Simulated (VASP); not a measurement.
# SrAl2Ge2 (P-3m1) in VASP: notebook

The runs below take SrAl2Ge2 through single point, with PBEsol.

All numbers are computed with VASP 6.6.1; they aren't measurements. Logs are shortened: lines on timing, memory, paths and dates and some standing lists are left out, and cuts for length are marked.

## (1) The cell of the first run

The structure is trigonal, space group P-3m1 (No. 164). The conventional cell has a = 4.228 Å, b = 4.228 Å, c = 7.471 Å, α = 90.00°, β = 90.00°, γ = 120.00°. Within 4.3 Å of Sr (site symmetry -3m) lie 6 Ge at 3.19 Å and 6 Al at 3.72 Å and 6 Sr at 4.23 Å. Within 3.4 Å of Al (site symmetry 3m) lie 4 Ge at 2.56 to 2.61 Å and 3 Al at 3.06 Å. Within 3.4 Å of Ge (site symmetry 3m) lie 4 Al at 2.56 to 2.61 Å and 3 Sr at 3.19 Å.

## (2) Single point, PBEsol

Input file INCAR:

```
ALGO = Normal
EDIFF = 1E-6
ENCUT = 500
GGA = PS
GGA_COMPAT = False
ISIF = 2
ISMEAR = -1
LASPH = True
LCHARG = False
LREAL = False
LWAVE = False
NBANDS = 30
NELM = 120
PREC = Accurate
SIGMA = 0.1
```

Input file KPOINTS:

```
k-points
0
Gamma
  6 6 3
```

Input file POSCAR:

```
SrAl2Ge2
1.0
    4.2279600000      0.0000000000      0.0000000000
   -2.1139800000      3.6615207662      0.0000000000
    0.0000000000      0.0000000000      7.4707400000
Sr Al Ge
1 2 2
Direct
    0.0000000000      0.0000000000      0.0000000000
    0.6666666667      0.3333333333      0.3761200000
    0.3333333333      0.6666666667      0.6238800000
    0.6666666667      0.3333333333      0.7259500000
    0.3333333333      0.6666666667      0.2740500000
```

Potentials or basis: VASP PAW PBE potentials, release 64 (Sr_sv, Al, Ge_d).

Launch:

```bash
$ cat potpaw_PBE.64/Sr_sv/POTCAR potpaw_PBE.64/Al/POTCAR potpaw_PBE.64/Ge_d/POTCAR > POTCAR
$ mpirun -np 1 vasp_std > vasp.out
```

OUTCAR:

```text
EDIFF = 1E-6
   ENCUT = 500
   GGA = PS
   ISIF = 2
   ISMEAR = -1
   LASPH = True
   LREAL = False
   NELM = 120
   PREC = Accurate

 ion  position               nearest neighbor table
   1  0.000  0.000  0.000-   4 3.19   5 3.19   4 3.19   5 3.19   4 3.19   5 3.19   2 3.72   3 3.72
                             3 3.72   2 3.72   2 3.72   3 3.72
   2  0.667  0.333  0.376-   5 2.56   5 2.56   5 2.56   4 2.61   3 3.06   3 3.06   3 3.06   1 3.72
                             1 3.72   1 3.72
   3  0.333  0.667  0.624-   4 2.56   4 2.56   4 2.56   5 2.61   2 3.06   2 3.06   2 3.06   1 3.72
                             1 3.72   1 3.72
   4  0.667  0.333  0.726-   3 2.56   3 2.56   3 2.56   2 2.61   1 3.19   1 3.19   1 3.19
   5  0.333  0.667  0.274-   2 2.56   2 2.56   2 2.56   3 2.61   1 3.19   1 3.19   1 3.19

  LATTYP: Found a hexagonal cell.
 ALAT       =     4.2279600000
 C/A-ratio  =     1.7669845505

  Lattice vectors:

 A1 = (   4.2279600000,   0.0000000000,   0.0000000000)
 A2 = (  -2.1139800000,   3.6615207662,   0.0000000000)
 A3 = (   0.0000000000,   0.0000000000,   7.4707400000)

Analysis of symmetry for initial positions (statically):
=====================================================================
 Subroutine PRICEL returns:
 Original cell was already a primitive cell.

 Routine SETGRP: Setting up the symmetry group for a
 hexagonal supercell.

 Subroutine GETGRP returns: Found 12 space group operations
 (whereof 12 operations were pure point group operations)
 out of a pool of 24 trial point group operations.

The static configuration has the point symmetry D_3d.

Analysis of symmetry for dynamics (positions and initial velocities):
=====================================================================
 Subroutine PRICEL returns:
 Original cell was already a primitive cell.

 Routine SETGRP: Setting up the symmetry group for a
 hexagonal supercell.

 Subroutine GETGRP returns: Found 12 space group operations
 (whereof 12 operations were pure point group operations)
 out of a pool of 24 trial point group operations.

The dynamic configuration has the point symmetry D_3d.

 Subroutine INISYM returns: Found 12 space group operations
 (whereof 12 operations are pure point group operations),
 and found     1 'primitive' translations

----------------------------------------------------------------------------------------

                                     Primitive cell

  volume of cell :     115.6528

  direct lattice vectors                    reciprocal lattice vectors
     4.227960000  0.000000000  0.000000000     0.236520686  0.136555282  0.000000000
    -2.113980000  3.661520766  0.000000000     0.000000000  0.273110564  0.000000000
     0.000000000  0.000000000  7.470740000     0.000000000  0.000000000  0.133855548

  length of vectors
     4.227960000  4.227960000  7.470740000     0.273110564  0.273110564  0.133855548

  position of ions in fractional coordinates (direct lattice)
     0.000000000  0.000000000  0.000000000
     0.666666667  0.333333333  0.376120000
     0.333333333  0.666666667  0.623880000
     0.666666667  0.333333333  0.725950000
     0.333333333  0.666666667  0.274050000

  ion indices of the primitive-cell ions
   primitive index   ion index
                 1           1
                 2           2
                 3           3
                 4           4
                 5           5

----------------------------------------------------------------------------------------

 KPOINTS: k-points

Automatic generation of k-mesh.
 Grid dimensions read from file:
 generate k-points for:    6    6    3

 Generating k-lattice:

  Cartesian coordinates                     Fractional coordinates (reciprocal lattice)
     0.039420114  0.022759214  0.000000000     0.166666667  0.000000000  0.000000000
     0.000000000  0.045518427  0.000000000     0.000000000  0.166666667  0.000000000
     0.000000000  0.000000000  0.044618516     0.000000000  0.000000000  0.333333333

  Length of vectors
     0.045518427  0.045518427  0.044618516

  Shift w.r.t. Gamma in fractional coordinates (k-lattice)
     0.000000000  0.000000000  0.000000000

 Subroutine IBZKPT returns following result:
 ===========================================

 Found     17 irreducible k-points:

 Following reciprocal coordinates:
            Coordinates               Weight
  0.000000  0.000000  0.000000      1.000000
  0.166667  0.000000  0.000000      6.000000
  0.333333 -0.000000  0.000000      6.000000
  0.500000 -0.000000  0.000000      3.000000
  0.166667  0.166667  0.000000      6.000000
  0.333333  0.166667  0.000000     12.000000
[... 9 lines left out ...]
 -0.166667  0.500000  0.333333     12.000000
  0.333333  0.333333  0.333333      4.000000
   k-points           NKPTS =     17   k-points in BZ     NKDIM =     17   number of bands    NBANDS=     30
   number of dos      NEDOS =    301   number of ions     NIONS =      5
   total plane-waves  NPLWV =  55296
   dimension x,y,z NGX =    32 NGY =   32 NGZ =   54
   dimension x,y,z NGXF=    64 NGYF=   64 NGZF=  108
   ions per type =               1   2   2
   NGX,Y,Z   is equivalent  to a cutoff of  12.58, 12.58, 12.02 a.u.
   NGXF,Y,Z  is equivalent  to a cutoff of  25.17, 25.17, 24.03 a.u.
 SYSTEM =  unknown system
   PREC   = accura    normal or accurate (medium, high low for compatibility)
   ISTART =      0    job   : 0-new  1-cont  2-samecut
   ICHARG =      2    charge: 1-file 2-atom 10-const
   ISPIN  =      1    spin polarized calculation?
   LNONCOLLINEAR =      F non collinear calculations
   LSORBIT =      F    spin-orbit coupling
   LASPH  =      T    aspherical Exc in radial PAW
   ENCUT  =  500.0 eV  36.75 Ry    6.06 a.u.   7.71  7.71 13.62*2*pi/ulx,y,z
   NELM   =    120;   NELMIN=  2; NELMDL= -5     # of ELM steps
   EDIFF  = 0.1E-05   stopping-criterion for ELM
   LREAL  =      F    real-space projection
   EDIFFG = 0.1E-04   stopping-criterion for IOM
   NSW    =      0    number of steps for IOM
   IBRION =     -1    ionic relax: 0-MD 1-quasi-New 2-CG
   NFREE  =      0    steps in history (QN), initial steepest desc. (CG)
   ISIF   =      2    stress and relaxation
   ISYM   =      2    0-nonsym 1-usesym 2-fastsym
   POTIM  = 0.5000    time-step for ionic-motion
   TEBEG  =    0.0;   TEEND  =   0.0 temperature during run
   PSTRESS=    0.0 pullay stress
   NELECT =      44.0000    total number of electrons
   NUPDOWN=      -1.0000    fix difference up-down
   EMIN   =  10.00;   EMAX   =-10.00  energy-range for DOS
   EFERMI =   0.00;   METHOD = LEGACY
   ISMEAR =    -1;   SIGMA  =   0.10  broadening in eV -4-tet -1-fermi 0-gaus
   EFERMI_NEDOS =   21; number of points for ismear=-14 and -15
   IALGO  =     38    algorithm
   IMIX   =      4    mixing-type and parameters
     AMIX     =   0.40;   BMIX     =  1.00
     AMIX_MAG =   1.60;   BMIX_MAG =  1.00
  volume/ion in A,a.u.               =      23.13       156.09
  Fermi-wavevector in a.u.,A,eV,Ry     =   1.186243  2.241675 19.145749  1.407173
  Thomas-Fermi vector in A             =   2.322420
   LORBIT       =      0    0 simple, 1 ext, 2 COOP (PROOUT), +10 PAW based schemes
   GGA     = PS    functional components
   LHFCALC =     F    Hartree Fock is set to
   AEXX    =    0.0000 exact exchange contribution
   IVDW    =     0    specifies the selected vdW correction
   LEPSILON=     F    determine dielectric tensor
   LRPA    =     F    only Hartree local field effects (RPA)
 non-spin polarized calculation
  energy-cutoff  :      500.00
  volume of cell :      115.65
 maximum number of plane-waves:      2945
 NGX is ok and might be reduce to    32
   NGX = 15   NGY = 15   NGZ = 27

 number of electron      43.9999973 magnetization

 Free energy of the ion-electron system (eV)
  ---------------------------------------------------
  ext. energy  EPLUGINS =         0.00000000
  ---------------------------------------------------
  free energy    TOTEN  =       -21.93697139 eV

  energy without entropy =      -21.90461357  energy(sigma->0) =      -21.92079248

 E-fermi :   4.7817     XC(G=0):  -9.7186

 val. band max:        4.6623542290   @ k =   0.5000  -0.0000   0.0000
 cond. band min:       4.9095270722   @ k =   0.5000  -0.0000   0.3333
 fundamental gap:      0.2471728431
 Fermi energy:         4.7817431917

 k-point     1 :       0.0000    0.0000    0.0000
  band No.  band energies     occupation
      1     -30.5202      2.00000
      2     -19.0070      2.00000
      3     -19.0070      2.00000
      4     -19.0056      2.00000
      5     -19.0056      2.00000
      6     -19.0023      2.00000
[... 22 lines left out ...]
     29       7.7319      0.00000
     30       7.9162      0.00000

 k-point     2 :       0.1667    0.0000    0.0000
  band No.  band energies     occupation
      1     -30.5170      2.00000
      2     -19.0077      2.00000
      3     -19.0066      2.00000
      4     -19.0057      2.00000
      5     -19.0047      2.00000
      6     -19.0017      2.00000
[... 22 lines left out ...]
     29       8.3682      0.00000
     30       8.9887      0.00000

 k-point     3 :       0.3333   -0.0000    0.0000
  band No.  band energies     occupation
      1     -30.5108      2.00000
      2     -19.0083      2.00000
      3     -19.0064      2.00000
      4     -19.0059      2.00000
      5     -19.0032      2.00000
      6     -19.0006      2.00000
[... 22 lines left out ...]
     29       9.7983      0.00000
     30      10.1310      0.00000

 k-point     4 :       0.5000   -0.0000    0.0000
  band No.  band energies     occupation
      1     -30.5077      2.00000
      2     -19.0077      2.00000
      3     -19.0077      2.00000
      4     -19.0056      2.00000
      5     -19.0025      2.00000
      6     -19.0001      2.00000
[... 385 lines left out ...]
     29      10.0312      0.00000
     30      10.5523      0.00000

 k-point    16 :      -0.1667    0.5000    0.3333
  band No.  band energies     occupation
      1     -30.5077      2.00000
      2     -19.0078      2.00000
      3     -19.0068      2.00000
      4     -19.0053      2.00000
      5     -19.0033      2.00000
      6     -18.9998      2.00000
[... 22 lines left out ...]
     29      10.0719      0.00000
     30      10.5052      0.00000

 k-point    17 :       0.3333    0.3333    0.3333
  band No.  band energies     occupation
      1     -30.5061      2.00000
      2     -19.0067      2.00000
      3     -19.0066      2.00000
      4     -19.0066      2.00000
      5     -19.0031      2.00000
      6     -18.9991      2.00000
[... 22 lines left out ...]
     29       9.8975      0.00000
     30       9.8978      0.00000

------------------------ aborting loop because EDIFF is reached ----------------------------------------

  FORCE on cell =-STRESS in cart. coord.  units (eV):
  Direction    XX          YY          ZZ          XY          YZ          ZX
  --------------------------------------------------------------------------------------
  -------------------------------------------------------------------------------------
  Total       -0.4387040     -0.4387040     -0.9591313      0.0000000      0.0000000      0.0000000
  in kB       -6.0775172     -6.0775172    -13.2871744      0.0000000      0.0000000      0.0000000
  external PRESSURE =      -8.4807362 kB  Pullay stress =       0.0000000 kB

 VOLUME and BASIS-vectors are now :
 -----------------------------------------------------------------------------
  energy-cutoff  :      500.00
  volume of cell :      115.65
      direct lattice vectors                 reciprocal lattice vectors
     4.227960000  0.000000000  0.000000000     0.236520686  0.136555282  0.000000000
    -2.113980000  3.661520766  0.000000000     0.000000000  0.273110564  0.000000000
     0.000000000  0.000000000  7.470740000     0.000000000  0.000000000  0.133855548

 POSITION                                       TOTAL-FORCE (eV/Angst)
 -----------------------------------------------------------------------------------
      0.00000      0.00000      0.00000        -0.000000      0.000000      0.000000
      2.11398      1.22051      2.80989         0.000000      0.000000     -0.026722
     -0.00000      2.44101      4.66085        -0.000000      0.000000      0.026722
      2.11398      1.22051      5.42338        -0.000000      0.000000      0.111885
     -0.00000      2.44101      2.04736         0.000000     -0.000000     -0.111885
 -----------------------------------------------------------------------------------
    total drift:                               -0.000000      0.000000      0.000000

  FREE ENERGIE OF THE ION-ELECTRON SYSTEM (eV)
  ---------------------------------------------------
  free  energy   TOTEN  =       -21.9369713884 eV

  energy  without entropy=      -21.9046135673  energy(sigma->0) =      -21.92079248
```

Run time: 44 s. Hardware: 1 thread of Intel Xeon Platinum 8488C (Sapphire Rapids), shared host; peak memory 0.25 GiB.

What came out:

```
Free energy            : -21.9370 eV
Pressure               : -0.8 GPa
Largest force          : 0.112 eV/Å
Band gap on the k mesh : zero (bands 22 and 23 overlap by 0.46 eV)
```

Forces on the atoms (eV/Å):
```
Sr   0.000  0.000  0.000
Al   0.000  0.000 -0.027
Al   0.000  0.000  0.027
Ge   0.000  0.000  0.112
Ge   0.000  0.000 -0.112
```

Stress tensor (GPa, compression positive):
```
-0.61  0.00  0.00
 0.00 -0.61  0.00
 0.00  0.00 -1.33
```

Levels at points of the mesh, in eV from the Fermi level:
```tsv
k point	band 19	band 20	band 21	band 22	band 23	band 24	band 25	band 26
(0.00, 0.00, 0.00)	-1.25	-0.22	0.34	0.34	0.65	1.20	1.99	2.55
(0.50, 0.00, 0.00)	-2.56	-2.32	-2.08	-1.17	-0.12	2.05	2.49	3.37
```

Caveat: the PAW data sets were made with another functional, which shifts forces and pressure a little.

## (3) Single point, PBEsol

Input file INCAR:

```
SYSTEM = SrAl2Ge2
ALGO     = Normal         ! electronic algorithm
EDIFF    = 1E-6           ! SCF threshold, eV
ENCUT    = 500            ! plane-wave cutoff, eV
GGA      = PS             ! functional
GGA_COMPAT= .False.      
ISIF     = 2              ! what is computed and relaxed
ISMEAR   = -1             ! smearing method
LASPH    = .True.         ! aspherical terms in the spheres
LCHARG   = .True.         ! write CHGCAR
LELF     = .True.         ! ELF
LREAL    = .False.        ! projectors in reciprocal space
LVHAR    = .True.       
LWAVE    = .False.        ! write WAVECAR
NBANDS   = 30             ! bands
NELM     = 120            ! most SCF steps
PREC     = Accurate       ! precision mode
SIGMA    = 0.1            ! smearing width, eV
```

Input file KPOINTS:

```
k-points
0
Gamma
  6 6 3
  0 0 0
```

POSCAR is that of step 2.

Potentials or basis: VASP PAW PBE potentials, release 64 (Sr_sv, Al, Ge_d).

Launch:

```bash
$ cat potpaw_PBE.64/Sr_sv/POTCAR potpaw_PBE.64/Al/POTCAR potpaw_PBE.64/Ge_d/POTCAR > POTCAR
$ mpirun -np 1 vasp_std > vasp.out
```

Wall time 60 s (1 thread of Intel Xeon Platinum 8488C (Sapphire Rapids), shared host); peak memory 0.25 GiB.

It converged, with:

* Free energy: -21.9370 eV
* Pressure: -0.8 GPa
* Largest force: 0.112 eV/Å
* Band gap on the k mesh: zero (bands 22 and 23 overlap by 0.46 eV)

Forces on the atoms (eV/Å):
```
Sr   0.000  0.000  0.000
Al   0.000  0.000 -0.027
Al   0.000  0.000  0.027
Ge   0.000  0.000  0.112
Ge   0.000  0.000 -0.112
```

Stress tensor (GPa, compression positive):
```
-0.61  0.00  0.00
 0.00 -0.61  0.00
 0.00  0.00 -1.33
```

Levels at points of the mesh, in eV from the Fermi level:
| k point | band 19 | band 20 | band 21 | band 22 | band 23 | band 24 | band 25 | band 26 |
| --- | --- | --- | --- | --- | --- | --- | --- | --- |
| (0.00, 0.00, 0.00) | -1.25 | -0.22 | 0.34 | 0.34 | 0.65 | 1.20 | 1.99 | 2.55 |
| (0.50, 0.00, 0.00) | -2.56 | -2.32 | -2.08 | -1.17 | -0.12 | 2.05 | 2.49 | 3.37 |

Caveat: the PAW data sets were made with another functional, which shifts forces and pressure a little.
